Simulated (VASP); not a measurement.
# CuPd (P4/mmm) in VASP: notebook, part 2 of 2

VASP 6.6.1.

## 3. Single point, PBEsol (strain +0.0175 x Voigt [1, 1, 0, 0, 0, 0])

Contents of INCAR:

```
ALGO = Fast ; EDIFF = 1E-6
ENCUT = 520 ; GGA = PS
ISIF = 2 ; ISMEAR = 0
LASPH = T ; LCHARG = F
LREAL = F ; LWAVE = F
NBANDS = 18 ; NELM = 80
PREC = Accurate ; SIGMA = 0.15
```

Contents of KPOINTS:

```
k-points
0
Gamma
  16 16 16
```

Contents of POSCAR:

```
CuPd
1.0
    3.0402900000      0.0000000000      0.0000000000
    0.0000000000      3.0402900000      0.0000000000
    0.0000000000      0.0000000000      2.9880000000
Cu Pd
1 1
Direct
    0.0000000000      0.0000000000      0.0000000000
    0.5000000000      0.5000000000      0.5000000000
```

Potentials or basis: VASP PAW PBE potentials, release 64 (Cu, Pd).

On the command line:

```bash
$ cat potpaw_PBE.64/Cu/POTCAR potpaw_PBE.64/Pd/POTCAR > POTCAR
$ mpirun -np 1 vasp_std > vasp.out
```

OUTCAR:

```text
EDIFF = 1E-6
   ENCUT = 520
   GGA = PS
   ISIF = 2
   ISMEAR = 0
   LASPH = T
   LREAL = F
   NELM = 80
   PREC = Accurate

 ion  position               nearest neighbor table
   1  0.000  0.000  0.000-   2 2.62   2 2.62   2 2.62   2 2.62   2 2.62   2 2.62   2 2.62   2 2.62

   2  0.500  0.500  0.500-   1 2.62   1 2.62   1 2.62   1 2.62   1 2.62   1 2.62   1 2.62   1 2.62

  LATTYP: Found a simple tetragonal cell.
 ALAT       =     3.0402900000
 C/A-ratio  =     0.9828009828

  Lattice vectors:

 A1 = (   3.0402900000,   0.0000000000,   0.0000000000)
 A2 = (   0.0000000000,   3.0402900000,   0.0000000000)
 A3 = (   0.0000000000,   0.0000000000,   2.9880000000)

Analysis of symmetry for initial positions (statically):
=====================================================================
 Subroutine PRICEL returns:
 Original cell was already a primitive cell.

 Routine SETGRP: Setting up the symmetry group for a
 simple tetragonal supercell.

 Subroutine GETGRP returns: Found 16 space group operations
 (whereof 16 operations were pure point group operations)
 out of a pool of 16 trial point group operations.

The static configuration has the point symmetry D_4h.

Analysis of symmetry for dynamics (positions and initial velocities):
=====================================================================
 Subroutine PRICEL returns:
 Original cell was already a primitive cell.

 Routine SETGRP: Setting up the symmetry group for a
 simple tetragonal supercell.

 Subroutine GETGRP returns: Found 16 space group operations
 (whereof 16 operations were pure point group operations)
 out of a pool of 16 trial point group operations.

The dynamic configuration has the point symmetry D_4h.

 Subroutine INISYM returns: Found 16 space group operations
 (whereof 16 operations are pure point group operations),
 and found     1 'primitive' translations

----------------------------------------------------------------------------------------

[... 107 lines left out ...]
   ISMEAR =     0;   SIGMA  =   0.15  broadening in eV -4-tet -1-fermi 0-gaus
   EFERMI_NEDOS =   21; number of points for ismear=-14 and -15
   IALGO  =     68    algorithm
   IMIX   =      4    mixing-type and parameters
     AMIX     =   0.40;   BMIX     =  1.00
     AMIX_MAG =   1.60;   BMIX_MAG =  1.00
  volume/ion in A,a.u.               =      13.81        93.19
  Fermi-wavevector in a.u.,A,eV,Ry     =   1.494208  2.823644 30.377150  2.232658
  Thomas-Fermi vector in A             =   2.606510
   LORBIT       =      0    0 simple, 1 ext, 2 COOP (PROOUT), +10 PAW based schemes
   GGA     = PS    functional components
   LHFCALC =     F    Hartree Fock is set to
   AEXX    =    0.0000 exact exchange contribution
   IVDW    =     0    specifies the selected vdW correction
   LEPSILON=     F    determine dielectric tensor
   LRPA    =     F    only Hartree local field effects (RPA)
 non-spin polarized calculation
 RMM-DIIS sequential band-by-band and
 Gauss-broadening in eV      SIGMA  =   0.15
  energy-cutoff  :      520.00
  volume of cell :       27.62
 maximum number of plane-waves:       758
 NGX is ok and might be reduce to    24
   NGX = 11   NGY = 11   NGZ = 11

 number of electron      20.9999998 magnetization

 Free energy of the ion-electron system (eV)
  ---------------------------------------------------
  ext. energy  EPLUGINS =         0.00000000
  ---------------------------------------------------
  free energy    TOTEN  =       -10.45176629 eV

  energy without entropy =      -10.43571449  energy(sigma->0) =      -10.44374039

 E-fermi :   7.6856     XC(G=0): -12.9195

 val. band max:        7.6845071868   @ k =   0.4375   0.4375   0.0000
 cond. band min:       7.6867161529   @ k =   0.5000   0.0000   0.5000
 fundamental gap:      0.0022089661
 Fermi energy:         7.6856434113

 k-point     1 :       0.0000    0.0000    0.0000
  band No.  band energies     occupation
      1       0.1336      2.00000
      2       3.4076      2.00000
      3       3.4162      2.00000
      4       5.3232      2.00000
      5       5.4079      2.00000
      6       5.4079      2.00000
[... 481 lines left out ...]
      5       5.3617      2.00000
      6       5.5307      2.00000
[... 10 lines left out ...]
     17      24.0221      0.00000
     18      26.5082      0.00000

 [... further k-points ...]
[... 5 lines left out ...]
  --------------------------------------------------------------------------------------
  -------------------------------------------------------------------------------------
  Total       -1.7423079     -1.7423079     -1.6632522      0.0000000      0.0000000     -0.0000000
  in kB     -101.0706069   -101.0706069    -96.4846158      0.0000000      0.0000000     -0.0000000
  external PRESSURE =     -99.5419432 kB  Pullay stress =       0.0000000 kB

 VOLUME and BASIS-vectors are now :
 -----------------------------------------------------------------------------
  energy-cutoff  :      520.00
  volume of cell :       27.62
      direct lattice vectors                 reciprocal lattice vectors
     3.040290000  0.000000000  0.000000000     0.328915992  0.000000000  0.000000000
     0.000000000  3.040290000  0.000000000     0.000000000  0.328915992  0.000000000
     0.000000000  0.000000000  2.988000000     0.000000000  0.000000000  0.334672021

 POSITION                                       TOTAL-FORCE (eV/Angst)
 -----------------------------------------------------------------------------------
      0.00000      0.00000      0.00000         0.000000      0.000000      0.000000
      1.52015      1.52015      1.49400         0.000000      0.000000      0.000000
 -----------------------------------------------------------------------------------
    total drift:                                0.000000      0.000000     -0.000000

  FREE ENERGIE OF THE ION-ELECTRON SYSTEM (eV)
  ---------------------------------------------------
  free  energy   TOTEN  =       -10.4517662878 eV

  energy  without entropy=      -10.4357144939  energy(sigma->0) =      -10.44374039
```

OSZICAR:

```text
N       E                     dE             d eps       ncg     rms          rms(c)
DAV:   1     0.115877494679E+03    0.11588E+03   -0.10300E+04 15758   0.163E+03
DAV:   2    -0.751919414668E+01   -0.12340E+03   -0.11519E+03 14748   0.280E+02
DAV:   3    -0.119827409371E+02   -0.44635E+01   -0.43205E+01 17100   0.637E+01
DAV:   4    -0.120534467628E+02   -0.70706E-01   -0.70638E-01 18556   0.650E+00
DAV:   5    -0.120558941510E+02   -0.24474E-02   -0.24472E-02 19542   0.125E+00    0.132E+01
RMM:   6    -0.134994104867E+02   -0.14435E+01   -0.15353E+01 17166   0.581E+01    0.116E+01
RMM:   7    -0.104757101661E+02    0.30237E+01   -0.39977E+00 16738   0.319E+01    0.191E+00
RMM:   8    -0.104549315868E+02    0.20779E-01   -0.22294E-01 16291   0.747E+00    0.120E+00
RMM:   9    -0.104531342439E+02    0.17973E-02   -0.37762E-02 17776   0.280E+00    0.642E-01
RMM:  10    -0.104527476180E+02    0.38663E-03   -0.13292E-02 17843   0.166E+00    0.323E-01
RMM:  11    -0.104517047666E+02    0.10429E-02   -0.29301E-03 19044   0.825E-01    0.511E-02
RMM:  12    -0.104517654897E+02   -0.60723E-04   -0.76052E-04 19330   0.268E-01    0.417E-02
RMM:  13    -0.104517753524E+02   -0.98627E-05   -0.13948E-04 22556   0.110E-01    0.335E-02
RMM:  14    -0.104517767291E+02   -0.13767E-05   -0.13846E-05 19770   0.285E-02    0.342E-02
RMM:  15    -0.104517827932E+02   -0.60641E-05   -0.34133E-06 16297   0.236E-02    0.393E-02
RMM:  16    -0.104517662691E+02    0.16524E-04   -0.13357E-05 18564   0.568E-02    0.231E-02
RMM:  17    -0.104517662878E+02   -0.18683E-07   -0.19755E-06 11326   0.129E-02
   1 F= -.10451766E+02 E0= -.10443740E+02  d E =-.160518E-01
```

stdout:

```text
POSCAR found type information on POSCAR CuPd
 POSCAR found :  2 types and       2 ions
 scaLAPACK will be used
 -----------------------------------------------------------------------------
|                                                                             |
|                                                                             |
|     You enforced a specific xc type in the INCAR file but a different       |
|     I HOPE YOU KNOW WHAT YOU ARE DOING!                                     |
|                                                                             |
 -----------------------------------------------------------------------------

 LDA part: xc-table for (Slater+PW92), standard interpolation
 POSCAR, INCAR and KPOINTS ok, starting setup
 FFT: planning ... GRIDC
 FFT: planning ... GRID_SOFT
 FFT: planning ... GRID
 WAVECAR not read
 entering main loop
WARNING in EDDRMM: call to ZHEGV failed, returncode =   8  4     18
WARNING in EDDRMM: call to ZHEGV failed, returncode =   6  3     16
WARNING in EDDRMM: call to ZHEGV failed, returncode =   6  3     18
WARNING in EDDRMM: call to ZHEGV failed, returncode =   8  4     16
WARNING in EDDRMM: call to ZHEGV failed, returncode =   8  4     17
WARNING in EDDRMM: call to ZHEGV failed, returncode =   8  4     18
```

Wall time 2.7 min (1 thread of Intel Xeon Platinum 8259CL at 2.50GHz (Skylake/Cascade Lake), shared host); peak memory 0.32 GiB.

What came out:

| Property | Result |
| --- | --- |
| Free energy | -10.4518 eV |
| Pressure | -10.0 GPa |
| Band gap on the k mesh | zero (an odd number of electrons rules out a gap without spin polarisation) |

Levels at points of the mesh, in eV from the Fermi level:
```
           k point  band 9  band 10  band 11  band 12  band 13  band 14
(0.00, 0.00, 0.00)   -0.13    -0.13    -0.12     8.58     8.58     9.15
(0.50, 0.00, 0.00)   -1.52    -0.94    -0.62     0.98    14.45    15.28
(0.50, 0.50, 0.00)    0.01     0.01     0.80     0.80     6.39     6.47
(0.00, 0.00, 0.50)   -1.54    -0.99    -0.50     1.22    14.35    15.46
(0.50, 0.00, 0.50)    0.00     0.02     0.91     0.94     6.55     6.67
(0.50, 0.50, 0.50)   -0.22    -0.14     6.19     7.70     7.76     7.76
```

Caveat: the cell differs from its parent crystal (strain +0.0175 x Voigt [1, 1, 0, 0, 0, 0]); the cell stands under tension; the PAW data sets were made with another functional, which shifts forces and pressure a little.

## 4. Single point, PBEsol (strain +0.0200 x Voigt [1, 1, 0, 0, 0, 0])

Contents of INCAR:

```
PREC     = Accurate       # precision mode
ENCUT    = 520            # plane-wave cutoff, eV
EDIFF    = 1E-7           # SCF threshold, eV
ISMEAR   = 0              # smearing method
SIGMA    = 0.15           # smearing width, eV
LREAL    = F              # projectors in reciprocal space
LASPH    = T              # aspherical terms in the spheres
NELM     = 100            # most SCF steps
ALGO     = Fast           # electronic algorithm
ISIF     = 2              # what is computed and relaxed
LWAVE    = F              # write WAVECAR
LCHARG   = F              # write CHGCAR
GGA      = PS             # functional
NBANDS   = 18             # bands
```

Contents of KPOINTS:

```
regular mesh
0
Gamma
  16 16 16
```

Contents of POSCAR:

```
CuPd
1.0
    3.0477600000      0.0000000000      0.0000000000
    0.0000000000      3.0477600000      0.0000000000
    0.0000000000      0.0000000000      2.9880000000
Cu Pd
1 1
Direct
    0.0000000000      0.0000000000      0.0000000000
    0.5000000000      0.5000000000      0.5000000000
```

On the command line:

```bash
$ cat potpaw_PBE.64/Cu/POTCAR potpaw_PBE.64/Pd/POTCAR > POTCAR
$ mpirun -np 1 vasp_std > vasp.out
```

Wall time 4.2 min (1 thread of Intel Xeon Platinum 8259CL at 2.50GHz (Skylake/Cascade Lake), shared host); peak memory 0.32 GiB.

It converged, with:

- Free energy: -10.4434 eV
- Pressure: -10.1 GPa
- Band gap on the k mesh: zero (an odd number of electrons rules out a gap without spin polarisation)

Stress tensor (GPa, compression positive):
```
-10.31   0.00   0.00
  0.00 -10.31   0.00
  0.00   0.00  -9.80
```

Levels at points of the mesh, in eV from the Fermi level:
| k point | band 7 | band 8 | band 9 | band 10 | band 11 | band 12 | band 13 | band 14 | band 15 | band 16 |
| --- | --- | --- | --- | --- | --- | --- | --- | --- | --- | --- |
| (0.00, 0.00, 0.00) | -1.10 | -0.99 | -0.14 | -0.14 | -0.12 | 8.54 | 8.54 | 9.19 | 15.44 | 15.61 |
| (0.50, 0.00, 0.00) | -1.87 | -1.82 | -1.51 | -0.93 | -0.63 | 0.96 | 14.42 | 15.20 | 15.29 | 15.74 |
| (0.50, 0.50, 0.00) | -1.05 | -0.29 | 0.00 | 0.00 | 0.80 | 0.80 | 6.34 | 6.42 | 15.49 | 16.57 |
| (0.00, 0.00, 0.50) | -1.88 | -1.88 | -1.53 | -0.99 | -0.49 | 1.23 | 14.32 | 15.40 | 15.40 | 15.47 |
| (0.50, 0.00, 0.50) | -0.93 | -0.20 | 0.00 | 0.02 | 0.92 | 0.96 | 6.52 | 6.65 | 14.98 | 16.21 |
| (0.50, 0.50, 0.50) | -1.18 | -1.16 | -0.23 | -0.14 | 6.17 | 7.67 | 7.74 | 7.74 | 8.91 | 9.11 |

Caveat: the cell differs from its parent crystal (strain +0.0200 x Voigt [1, 1, 0, 0, 0, 0]); the cell stands under tension; the PAW data sets were made with another functional, which shifts forces and pressure a little.

## 5. Summary

```csv
cell,further INCAR settings,gap on the mesh (eV),pressure (GPa)
"a = 3.033, b = 3.033, c = 2.988 Å, 2 atoms",ALGO = Fast; EDIFF = 1e-07; NBANDS = 18,none,-9.0
"a = 3.040, b = 3.040, c = 2.988 Å, 2 atoms",ALGO = Fast; EDIFF = 1e-06; NBANDS = 18,none,-10.0
"a = 3.048, b = 3.048, c = 2.988 Å, 2 atoms",ALGO = Fast; EDIFF = 1e-07; NBANDS = 18,none,-10.1
```

Alike in all rows: task single point; level PBEsol; potentials or basis VASP PAW PBE potentials, release 64 (Cu, Pd); no spin polarisation; k mesh 16 × 16 × 16; cutoff (eV) 520; smearing gaussian 0.15 eV.

Caveats: the cell stands under tension; the PAW data sets were made with another functional, which shifts forces and pressure a little.

Absolute energies hang on the potentials; compare differences alone.
